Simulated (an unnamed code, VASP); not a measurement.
**SnAs: VASP beside the unnamed code**

Aim: how closely do two programs agree when they are given the same cell, functional and k mesh?

Main program and level: unnamed code; plane waves, with VASP 6.6.1 beside it; relaxation of cell and atoms at PBEsol.

The database entry behind the starting cell differs from later determinations by our own check (an axis about 0.7 % short against later determinations), so it need not match the best structure at ambient conditions.

## Step 1: The structure

It takes space group Fm-3m (No. 225, cubic). Conventional cell: a = 5.681 Å, b = 5.681 Å, c = 5.681 Å, α = 90.00°, β = 90.00°, γ = 90.00°. Nearest to Sn lie 6 As at 2.84 Å. As has 6 Sn at 2.84 Å nearest. Farther neighbours are not listed.

## Step 2: unnamed code: relaxation of cell and atoms, PBEsol

The unnamed code runs on its default PAW (the set named soft_2) files.

The relaxed volume is the usual yardstick between codes: its relative difference is about their pressure difference at one cell divided by the bulk modulus.

input.yaml

```yaml
crystal:
  lattice:
    - [0.0, 2.8405, 2.8405]
    - [2.8405, 0.0, 2.8405]
    - [2.8405, 2.8405, 0.0]
  atoms:
    - { symbol: Sn, position: [0.0, 0.0, 0.0] }
    - { symbol: As, position: [0.5, 0.5, 0.5] }
hamiltonian:
  xc: pbesol
  pseudopotentials: { kind: paw }
kpoints:
  mp_grid: { grid: [12, 12, 12] }
scf:
  occupations: { method: methfessel_paxton, width: 0.15 }
relax:
  f_tol: 0.01
  max_steps: 60
  cell: { stress_tol: 0.05 }
output:
  forces: true
  stress: true
```

The run is started by

```bash
$ dft run input.yaml --threads 4 --pin off --max-ram 9216MiB --backend cpu --events-out ev --progress --plain --runs-dir out
```

Numbers of over 12 decimals in the logs are rounded to 6 here.

The program printed:

```text
Engine: dft, x86_64-unknown-linux-gnu
Pseudopotentials: kind: paw
Pseudopotential: Sn, paw, valence charge 14, recommended cutoff 420 eV (normal), Sn.paw
Pseudopotential: As, paw, valence charge 15, recommended cutoff 420 eV (normal), As.paw
Functional definition: PBEsol
  exchange = pbesol_x
  correlation = pbesol_c
Crystal: 2 atoms, lattice volume = 45.837 Å³
Basis set: ecut = 420 eV, 893 PW (Γ), exchange–correlation on 54×54×54 points (8 copies of the dense FFT grid, shifted against one another)
Bands: 19, of which v1, the nominal top of the filled ones, is band 15 counted from 1 (14 counted from 0)
Symmetry: 48 space group operations
Space group: Fm-3m (ITA 225), of the structure as read, at distance tolerance 3.6e-5 Å
k-points: 72 of 1728
Non-local potential: Sn, projectors of the file, l = 0: 2, l = 1: 2, l = 2: 2, l = 3: 2
Non-local potential: As, projectors of the file, l = 0: 2, l = 1: 2, l = 2: 3, l = 3: 1
PAW form: soft (Blöchl's): semilocal exchange-correlation on the pseudo side does not see the compensation charge
PAW frozen core: Sn, regenerated for the run's functional, and the local potential with it (the file was generated under x = pbe(κ = 0.804, μ = 0.219515), c = pbe(β = 0.066725))
PAW frozen core: As, regenerated for the run's functional, and the local potential with it (the file was generated under x = pbe(κ = 0.804, μ = 0.219515), c = pbe(β = 0.066725))
PAW one-centre angular grid: Sn, 590 points (default); XC on 64 Gauss nodes
PAW one-centre angular grid: As, 590 points (default); XC on 64 Gauss nodes
Initial density: superposition of atomic densities (neutral atoms: chi_scale 0, normalization atom), corrected by the library's trained network
Initial wavefunctions: pseudopotential atomic-orbital guess
Functional: x = pbesol(κ = 0.804, μ = 0.123457), c = pbesol(β = 0.046)
SCF iter   1: F=—  HF=-10762.987809 eV  |F-HF|=—  |Δ(HF+E_count)|=         —  Δρ=2.82e-3  dr2=4.95e-3  ethr=1.77e-3  ⟨swp⟩=5.2  Hψ=6371  notcnv=0
preconditioner: auto → none  [insulator: Δε(μ)=0.126 eV  Ē_g=18.410 eV  σ=0.150 eV  W_gap=0.64  n_scr=14 (ndim 8)  ℏωp=23.9 eV  f_vac=0.000  D(μ)=0.34/eV (n_scr^D=0)  ε∞_Penn≈2.7]
SCF iter   2: F=—  HF=-10762.984781 eV  |F-HF|=—  |Δ(HF+E_count)|=   3.03e-3  S|Δr|=    0.00e0  Δρ=1.03e-3  dr2=3.67e-4  ethr=1.71e-5  ⟨swp⟩=2.7  Hψ=2744  notcnv=0
SCF iter   3: F=—  HF=-10762.984668 eV  |F-HF|=—  |Δ(HF+E_count)|=   1.13e-4  S|Δr|=    0.00e0  Δρ=3.66e-4  dr2=6.18e-5  ethr=1.27e-6  ⟨swp⟩=2.5  Hψ=2318  notcnv=0
SCF iter   4: F=—  HF=-10762.984676 eV  |F-HF|=—  |Δ(HF+E_count)|=   8.06e-6  S|Δr|=    0.00e0  Δρ=1.39e-4  dr2=4.69e-6  ethr=2.13e-7  ⟨swp⟩=2.0  Hψ=1560  notcnv=0
SCF iter   5: F=—  HF=-10762.984678 eV  |F-HF|=—  |Δ(HF+E_count)|=   2.56e-6  S|Δr|=    0.00e0  Δρ=1.98e-5  dr2=1.22e-7  ethr=1.62e-8  ⟨swp⟩=2.0  Hψ=1943  notcnv=0
SCF iter   6: F=-10762.984678 eV  HF=-10762.984678 eV  |F-HF|=2.75e-9  |Δ(HF+E_count)|=   5.10e-8  S|Δr|=    0.00e0  Δρ=3.62e-6  dr2=3.67e-9  ethr=3.45e-10  ⟨swp⟩=4.1  Hψ=4307  notcnv=0
SCF 1 converged in 6 iterations: F = -10762.984678 eV  dr2 = 3.67e-9
  greatest PAW one-centre occupation: 0.999 electrons in one spin orbital (limit 2), on the As atom at site 1 (counted from 0), in its partial waves of l = 2
relax step   1: F+E_penalty+E_count = -10762.98467823 eV  Δ(F+E_penalty+E_count) = +0.000e0 eV  max|allowed force component| = 1.315e-30 eV/Å  Δτ_max = 0.0000 Å  P = +1.234 GPa  Ω = 45.837 Å³  (6 SCF iters, dr2 threshold 1.00e-7 eV, accepted)
[...]
relax step   2: F+E_penalty+E_count = -10762.98443546 eV  Δ(F+E_penalty+E_count) = +2.428e-4 eV  max|allowed force component| = 1.150e-30 eV/Å  Δτ_max = 0.0000 Å  P = -1.129 GPa  Ω = 47.339 Å³  energy of the carried Pulay correction = -3.778e-4 eV  (4 SCF iters, dr2 threshold 2.00e-7 eV, accepted)
[...]
relax step   3: F+E_penalty+E_count = -10762.98731338 eV  Δ(F+E_penalty+E_count) = -2.878e-3 eV  max|allowed force component| = 1.578e-30 eV/Å  Δτ_max = 0.0000 Å  P = -0.037 GPa  Ω = 46.609 Å³  energy of the carried Pulay correction = -1.957e-4 eV  (4 SCF iters, dr2 threshold 2.00e-7 eV, accepted)
[...]
relax step   4: F+E_penalty+E_count = -10762.98749888 eV  Δ(F+E_penalty+E_count) = -1.855e-4 eV  max|allowed force component| = 1.972e-30 eV/Å  Δτ_max = 0.0000 Å  P = -0.038 GPa  Ω = 46.609 Å³  stress off target by 3.83e-2 GPa  SCF on the basis re-selected at this cell (its energy is not comparable with the rows above)  (5 SCF iters)
basis re-selected at this cell: Δ(F+E_penalty+E_count) = -1.855e-4 eV, ΔP = -0.001 GPa vs the last step (what re-selecting the basis moved, of the pressure what is left beyond the Pulay correction that the steps carried, after the strain that the cell walked since its last selection, with what the two solves' SCF thresholds leave and, on support functions, any second-order correction that the steps lacked; it is no measure of the basis error at this ecutwfc). The dense FFT grid was sized anew with the basis: this SCF ran on 30×30×30 points, the steps before it on 27×27×27, so part of this shift can come from that change (see relax.cell in the input reference). [rest of the remark cut]
SCF converged after 5 iterations
Stability not checked: this state was not tested for a lower state beside it, because cold or Methfessel-Paxton smearing, or corrected tetrahedra, fill the levels in a way that the test cannot read (fill_not_monotonic; see scf.lower_state_search)
Free energy (F): -10762.987499 eV
Harris-Foulkes:  -10762.987499 eV  (|F-HF|=3.64e-12)
Internal energy: -10762.988074 eV  (E = F + TS)
E sigma→0 (E₀):  -10762.987643 eV
Entropy (-TS):   0.000575 eV (0.288 meV/atom)
Fermi energy:    11.075372 eV
--- Per-component energies (eV) ---
  E_band       = -298.911446
  E_kinetic    = 290.530982
  E_local      = -2469.593853  (includes V_loc(G=0)·N_el)
  E_nonlocal   = -698.790503
  E_hartree    = 1439.584701
  E_xc         = -458.410977
  E_vxc        = -176.785579  (∫ρ·V_xc dr)
  E_paw        = -5858.036127  (= ΣΔE_a)
  E_vpaw       = -123.441952  (= ΣTr[D̂ρ^β])
  E_aug_tail   = 0.000009  (compensation charges beyond the density's cutoff)
  E_ewald      = -3009.523574
  E_core_change = 1.251268  (= ΣΔE_core)
  E_smearing   = 0.000575  (= −TS)
  E_closure    = 0.000000  (closes the sum)
  Σ components = -10762.987499   (vs F -10762.987499, Δ=0.00e0)
--- Forces (eV/Å), atoms counted from 1 ---
  atom   1  Sn    -0.00000000     0.00000000     0.00000000
  atom   2  As     0.00000000    -0.00000000     0.00000000
  max |Σ_I F_I| component: 1.58e-30 eV/Å
--- Stress (GPa, compression-positive) ---
       -0.038334      -0.000000      -0.000000
       -0.000000      -0.038334      -0.000000
       -0.000000      -0.000000      -0.038334
  P = ⅓ Tr σ = -0.0383 GPa (-0.383 kbar)
--- Relaxed structure (3 steps of the walk, 3 accepted, 1 SCFs on fresh bases) ---
  F+E_penalty+E_count = -10762.98749888 eV   max|allowed force component| = 1.972e-30 eV/Å   (the final SCF, on the basis selected at the relaxed cell)
  cell:  # Å, volume = 46.6089 Å³
    - [0, 2.856360, 2.856360]
    - [2.856360, 0, 2.856360]
    - [2.856360, 2.856360, 0]
  atoms:
    - { symbol: Sn, position: [0, 0, 0] }
    - { symbol: As, position: [0.5, 0.5, 0.5] }
```

The job ended after 1.7 s (4 threads of Intel Xeon 6975P-C (Granite Rapids), shared host; peak memory 0.47 GiB; 5.6 s of CPU time).

## Step 3: VASP: relaxation of cell and atoms, PBEsol

The same cell, functional, mesh and smearing now go to VASP, with its own data sets and cutoff.

Lines of VASP's logs that name or quote its potential files are left out.

INCAR

```
SYSTEM = SnAs
PREC = Accurate
ENCUT = 450
EDIFF = 1E-07
NELM = 100
ISMEAR = 1
SIGMA = 0.15
LREAL = .FALSE.
ALGO = Normal
GGA = PS
NBANDS = 15
LORBIT = 11
LWAVE = .FALSE.
LCHARG = .FALSE.
KPAR = 2
IBRION = 2
NSW = 50
ISIF = 3
EDIFFG = -0.002
```

POSCAR

```
SnAs
1.0
    0.0000000000      2.8405000000      2.8405000000
    2.8405000000      0.0000000000      2.8405000000
    2.8405000000      2.8405000000      0.0000000000
Sn As
1 1
Direct
    0.0000000000      0.0000000000      0.0000000000
    0.5000000000      0.5000000000      0.5000000000
```

KPOINTS

```
Automatic mesh
0
Gamma
12 12 12
0 0 0
```

Potentials, in the order of the species: Sn_d and As (PBE family, release 64).

The run is started by

```bash
$ mpirun -np 2 vasp_std
```

The program printed:

```text
[banner, memory and clock lines left out]
running    2 mpi-ranks, on    1 nodes
 distrk:  each k-point on    1 cores,    2 groups
 distr:  one band on    1 cores,    1 groups

 POSCAR found type information on POSCAR SnAs
 POSCAR found :  2 types and       2 ions
|                                                                             |
|               ----> ADVICE to this user running VASP <----                  |
|                                                                             |
|     You enforced a specific xc type in the INCAR file but a different       |
|     [... a line on the potential file left out ...]
|     I HOPE YOU KNOW WHAT YOU ARE DOING!                                     |
|                                                                             |

 LDA part: xc-table for (Slater+PW92), standard interpolation
 POSCAR, INCAR and KPOINTS ok, starting setup
 FFT: planning ... GRIDC
 FFT: planning ... GRID_SOFT
 FFT: planning ... GRID
 WAVECAR not read
 entering main loop
       N       E                     dE             d eps       ncg     rms          rms(c)
DAV:   1     0.108345137794E+03    0.10835E+03   -0.85708E+03  2223   0.144E+03
DAV:   2    -0.141115087685E+01   -0.10976E+03   -0.10686E+03  2321   0.347E+02
DAV:   3    -0.948870548348E+01   -0.80776E+01   -0.80414E+01  2783   0.835E+01
DAV:   4    -0.965525672471E+01   -0.16655E+00   -0.16652E+00  2482   0.131E+01
DAV:   5    -0.966100527760E+01   -0.57486E-02   -0.57485E-02  3170   0.228E+00    0.283E+00
DAV:   6    -0.955782768359E+01    0.10318E+00   -0.18895E-01  3249   0.490E+00    0.167E+00
DAV:   7    -0.954799014417E+01    0.98375E-02   -0.48121E-02  2914   0.185E+00    0.535E-01
DAV:   8    -0.954690864285E+01    0.10815E-02   -0.41436E-03  2713   0.740E-01    0.669E-02
DAV:   9    -0.954690313816E+01    0.55047E-05   -0.31450E-04  2892   0.215E-01    0.580E-02
DAV:  10    -0.954690273632E+01    0.40185E-06   -0.24029E-05  2524   0.360E-02    0.342E-02
DAV:  11    -0.954690047728E+01    0.22590E-05   -0.82173E-06  3307   0.290E-02    0.544E-03
DAV:  12    -0.954690013823E+01    0.33905E-06   -0.95927E-07  2762   0.104E-02    0.312E-03
DAV:  13    -0.954690011655E+01    0.21676E-07   -0.18425E-08  1647   0.133E-03
   1 F= -.95469001E+01 E0= -.95470826E+01  d E =-.954690E+01
 curvature:   0.00 expect dE= 0.000E+00 dE for cont linesearch  0.000E+00
 trial: gam= 0.00000 g(F)=  0.000E+00 g(S)=  0.111E-01 ort = 0.000E+00 (trialstep = 0.100E+01)
 search vector abs. value=  0.111E-01
 bond charge predicted
       N       E                     dE             d eps       ncg     rms          rms(c)
DAV:   1    -0.967166903840E+01   -0.12477E+00   -0.26990E+00  2706   0.289E+01    0.190E+00
DAV:   2    -0.957500615492E+01    0.96663E-01   -0.15463E-01  2678   0.706E+00    0.866E-01
DAV:   3    -0.955023766906E+01    0.24768E-01   -0.70952E-02  2747   0.442E+00    0.117E-01
DAV:   4    -0.954964643907E+01    0.59123E-03   -0.28051E-03  2531   0.610E-01    0.582E-02
DAV:   5    -0.954936794592E+01    0.27849E-03   -0.18604E-04  3351   0.131E-01    0.188E-02
DAV:   6    -0.954934888191E+01    0.19064E-04   -0.54873E-05  2839   0.127E-01    0.615E-03
DAV:   7    -0.954934803709E+01    0.84482E-06   -0.29420E-06  2758   0.182E-02    0.257E-03
DAV:   8    -0.954934806535E+01   -0.28263E-07   -0.27355E-07  2327   0.549E-03
   2 F= -.95493481E+01 E0= -.95495268E+01  d E =-.244795E-02
 trial-energy change:   -0.002448  1 .order   -0.002576   -0.011128    0.005976
 step:   0.6403(harm=  0.6506)  dis= 0.00000  next Energy=    -9.550429 (dE=-0.353E-02)
 bond charge predicted
       N       E                     dE             d eps       ncg     rms          rms(c)
DAV:   1    -0.956639928407E+01   -0.17051E-01   -0.33666E-01  2713   0.972E+00    0.691E-01
DAV:   2    -0.955367854730E+01    0.12721E-01   -0.20632E-02  2685   0.265E+00    0.311E-01
DAV:   3    -0.955054422508E+01    0.31343E-02   -0.85817E-03  2738   0.157E+00    0.442E-02
DAV:   4    -0.955047479495E+01    0.69430E-04   -0.33845E-04  2356   0.202E-01    0.221E-02
DAV:   5    -0.955044548421E+01    0.29311E-04   -0.24210E-05  3254   0.466E-02    0.498E-03
DAV:   6    -0.955044500953E+01    0.47468E-06   -0.30917E-06  2755   0.283E-02    0.229E-03
DAV:   7    -0.955044511321E+01   -0.10367E-06   -0.27532E-07  2384   0.471E-03    0.757E-04
DAV:   8    -0.955044490930E+01    0.20390E-06   -0.23988E-08  1262   0.132E-03    0.280E-04
DAV:   9    -0.955044486191E+01    0.47392E-07   -0.58468E-09  1199   0.603E-04
   3 F= -.95504449E+01 E0= -.95506363E+01  d E =-.354475E-02
 curvature:  -0.33 expect dE=-0.865E-08 dE for cont linesearch -0.865E-08
 trial: gam= 0.00000 g(F)=  0.602E-61 g(S)=  0.266E-07 ort =-0.172E-04 (trialstep = 0.928E+00)
 search vector abs. value=  0.267E-07
 reached required accuracy - stopping structural energy minimisation
```

OUTCAR, selected parts (step 3):

```text
ion  position               nearest neighbor table
   1  0.000  0.000  0.000-   2 2.84   2 2.84   2 2.84   2 2.84   2 2.84   2 2.84
   2  0.500  0.500  0.500-   1 2.84   1 2.84   1 2.84   1 2.84   1 2.84   1 2.84

  LATTYP: Found a face centered cubic cell.
 ALAT       =     5.6810000000

 Subroutine GETGRP returns: Found 48 space group operations
 (whereof 48 operations were pure point group operations)

The static configuration has the point symmetry O_h .

 Found     72 irreducible k-points:

   k-points           NKPTS =     72   k-points in BZ     NKDIM =     72   number of bands    NBANDS=     15

   dimension x,y,z NGX =    28 NGY =   28 NGZ =   28
   dimension x,y,z NGXF=    56 NGYF=   56 NGZF=   56

   ENCUT  =  450.0 eV  33.07 Ry    5.75 a.u.   6.95  6.95  6.95*2*pi/ulx,y,z

   NELECT =      19.0000    total number of electrons

 k-points in reciprocal lattice and weights: Automatic mesh
   0.00000000  0.00000000  0.00000000       0.001
   0.08333333  0.00000000  0.00000000       0.005
   0.16666667  0.00000000  0.00000000       0.005
   0.25000000  0.00000000  0.00000000       0.005
   0.33333333  0.00000000  0.00000000       0.005
   0.41666667  0.00000000  0.00000000       0.005
   0.50000000  0.00000000  0.00000000       0.002
   0.08333333  0.08333333  0.00000000       0.003
   0.16666667  0.08333333  0.00000000       0.014
[...]
-0.33333333  0.50000000  0.16666667       0.007
  -0.25000000  0.50000000  0.25000000       0.003

 average (electrostatic) potential at core
       1 -99.9064       2 -47.4371

 E-fermi :   7.0075

 k-point     1 :       0.0000    0.0000    0.0000
  band No.  band energies     occupation
    ...
      6      -6.2572      2.00000
      7       4.3159      2.00000
      8       5.8738      2.00000
      9       5.8738      2.00000
     10       5.8738      2.00000
     11      12.4491      0.00000
     12      12.4491      0.00000
     13      12.4491      0.00000
     14      12.9626      0.00000
     15      12.9626      0.00000

 k-point     2 :       0.0833    0.0000    0.0000
  band No.  band energies     occupation
    ...
      6      -6.1734      2.00000
      7       3.5859      2.00000
      8       5.8824      2.00000
      9       5.8824      2.00000
     10       6.4397      2.00000
     11      11.8879      0.00000
     12      11.9007      0.00000
     13      11.9007      0.00000
     14      12.9813      0.00000
     15      13.1797      0.00000

 k-point     3 :       0.1667    0.0000    0.0000
  band No.  band energies     occupation
    ...
      5     -14.4789      2.00000
      6      -5.9248      2.00000
      7       2.3452      2.00000
      8       5.9166      2.00000
      9       5.9166      2.00000
     10       7.1672     -0.06119
     11      10.9182      0.00000
     12      10.9182      0.00000
     13      11.0748      0.00000
     14      13.0216      0.00000
    ...

  Total       -0.0006064     -0.0006064     -0.0006064      0.0000000      0.0000000      0.0000000
  in kB       -0.0208154     -0.0208154     -0.0208154      0.0000000      0.0000000      0.0000000
  external PRESSURE =      -0.0208154 kB  Pullay stress =       0.0000000 kB

  energy-cutoff  :      450.00
  volume of cell :       46.67
      direct lattice vectors                 reciprocal lattice vectors
     0.000000000  2.857702919  2.857702919    -0.174965703  0.174965703  0.174965703
     2.857702919  0.000000000  2.857702919     0.174965703 -0.174965703  0.174965703
     2.857702919  2.857702919 -0.000000000     0.174965703  0.174965703 -0.174965703

 POSITION                                       TOTAL-FORCE (eV/Angst)
 -----------------------------------------------------------------------------------
      0.00000      0.00000      0.00000         0.000000      0.000000      0.000000
      2.85770      2.85770      2.85770        -0.000000     -0.000000     -0.000000
 -----------------------------------------------------------------------------------
    total drift:                               -0.000000      0.000000      0.000000

  FREE ENERGIE OF THE ION-ELECTRON SYSTEM (eV)
  ---------------------------------------------------
  free  energy   TOTEN  =        -9.5504448619 eV

  energy  without entropy=       -9.5510192997  energy(sigma->0) =       -9.55063634

 reached required accuracy - stopping structural energy minimisation

 total charge
# of ion       s       p       d       tot
------------------------------------------
    1        1.224   0.948  10.017  12.189
    2        1.267   1.442   0.034   2.743
--------------------------------------------------
tot          2.492   2.390  10.050  14.932

[... 3 further parts left out ...]
```

This run has no spin polarisation. Its electron count is odd, so without a moment it is a metal by construction. The PAW data sets were made with PBE, which is usual practice but a small mismatch for other functionals. The run keeps the 48 symmetry operations of its start, so it cannot find a distortion of lower symmetry.

## Step 4: Side by side

Known differences besides the PAW data sets themselves: both relaxations stop at a tolerance, which leaves soft axes loose, and VASP keeps its plane-wave basis; the data sets hold 29 valence electrons in the unnamed code (default PAW (the set named soft_2) files) and 19 in VASP; the cutoff is 420 eV in the unnamed code and 450 eV in VASP; the unnamed code makes its cores anew for this functional, VASP keeps those of its PBE data sets; VASP leaves aspherical gradient terms in its spheres out (LASPH is not set), the unnamed code keeps them; the unnamed code adds a Pulay correction to the stress that steers its cell, VASP none. Total energies have different zeros and are not compared.

The two programs side by side:

| quantity | unnamed code | VASP | difference |
| --- | --- | --- | --- |
| volume (Å³) | 46.61 | 46.67 | -0.14 % |
| edge a after relaxation, in the typed setting (Å) | 4.040 | 4.041 | -0.05 % |

The walks stopped with -0.04 GPa left in the unnamed code and 0.00 GPa in VASP; each walk ends within a tolerance, so the volume difference is uncertain by about these residues over the bulk modulus, most in soft cells.

## Step 5: Summary of results

| Property | Result |
| --- | --- |
| difference in volume (relaxation of cell and atoms, PBEsol) | -0.14 % |

In words: The difference in volume is -0.14 % (relaxation of cell and atoms, PBEsol), within the 1.2 % picked in this series as the mark of a large difference, as far as the stopping tolerances let one tell. How closely two codes agree says nothing of how well the functional describes the real material.

[Lines on the potential files, build, host, timing and source positions are cut from VASP's logs without a mark.]

[Logs are printed without paths, hosts, clocks, repeated set-up lines and the standing remarks that a program may print on its own settings, such as how far it seeks lower states.]

[Hosts, paths, dates, database ids (printed as entryN), source tags and the programs' standing remarks are cut or masked in the printed files.]
